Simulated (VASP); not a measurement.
Input of a VASP 6.6.1 run:

The input INCAR:

```
ALGO = Normal
EDIFF = 1E-6
ENCUT = 970
GGA = PS
GGA_COMPAT = False
ISIF = 2
ISMEAR = -1
LASPH = True
LCHARG = True
LELF = True
LREAL = Auto
LVHAR = True
LWAVE = False
NBANDS = 80
NELM = 120
PREC = Accurate
SIGMA = 0.0689
```

Contents of KPOINTS:

```
Automatic mesh
0
Gamma
  2 2 2
  0.5 0.5 0.5
```

Contents of POSCAR:

```
NaAsF6
1.0
    5.1303875789      0.0000000000      0.0000000000
    0.0000000000      2.9620306497     -4.7384696114
    0.0000000000      5.9240612994      4.7384696114
Na As F
2 2 12
Direct
   -0.0198903101      0.0021861113      0.4602283017
    0.5232269412      0.4713327822      0.0264515921
    0.0414005758     -0.0041927710     -0.0066579129
    0.4548241169      0.5106902106      0.5148786938
    0.1627631416      0.9914657562      0.2089696543
    0.6239633850      0.5281300587      0.7149209580
    0.2014303957      0.3688301782      0.6083630006
    0.7698279982      0.8489096232      0.0770941849
    0.6220812660      0.2445827782      0.4385137465
    0.1735995549      0.7085892969      0.9424567881
    0.9164520083     -0.0348815446      0.7712093061
    0.2915654962      0.4947125837      0.3061050642
    0.7117758539      0.6704422045      0.4232600769
    0.3369501765      0.1100572911      0.9004228115
    0.2975467207      0.7902160175      0.5690882936
    0.9028945530      0.2853674706      0.0232953035
```

Potentials or basis: VASP PAW PBE potentials, release 64 (Na_sv, As_d, F).

Run with:

```sh
$ cat potpaw_PBE.64/Na_sv/POTCAR potpaw_PBE.64/As_d/POTCAR potpaw_PBE.64/F/POTCAR > POTCAR
$ mpirun -np 1 vasp_std > vasp.out
```

Q: Predict the pressure.

A: -0.3 GPa.

Q: Predict the band gap on the k mesh.

A: 5.25 eV.

Q: What does it give for the largest force?

A: 2.672 eV/Å.

Stress tensor (GPa, compression positive):
```
 0.30  0.27  0.23
 0.27  0.48 -1.45
 0.23 -1.45 -1.75
```

Caveat: the k points lie up to 0.61 Å⁻¹ apart; the atoms stand as in a frame of molecular dynamics; the PAW data sets were made with another functional, which shifts forces and pressure a little; a shifted mesh leaves out Γ, where band edges can lie. A k mesh can miss the band edges.

Timing: the PBEsol single point behind this (16 atoms in its input) took 4.3 min (wall time) on one MPI rank of Intel Xeon Platinum 8259CL (Skylake/Cascade Lake). The host was shared with other jobs, which can slow a run.
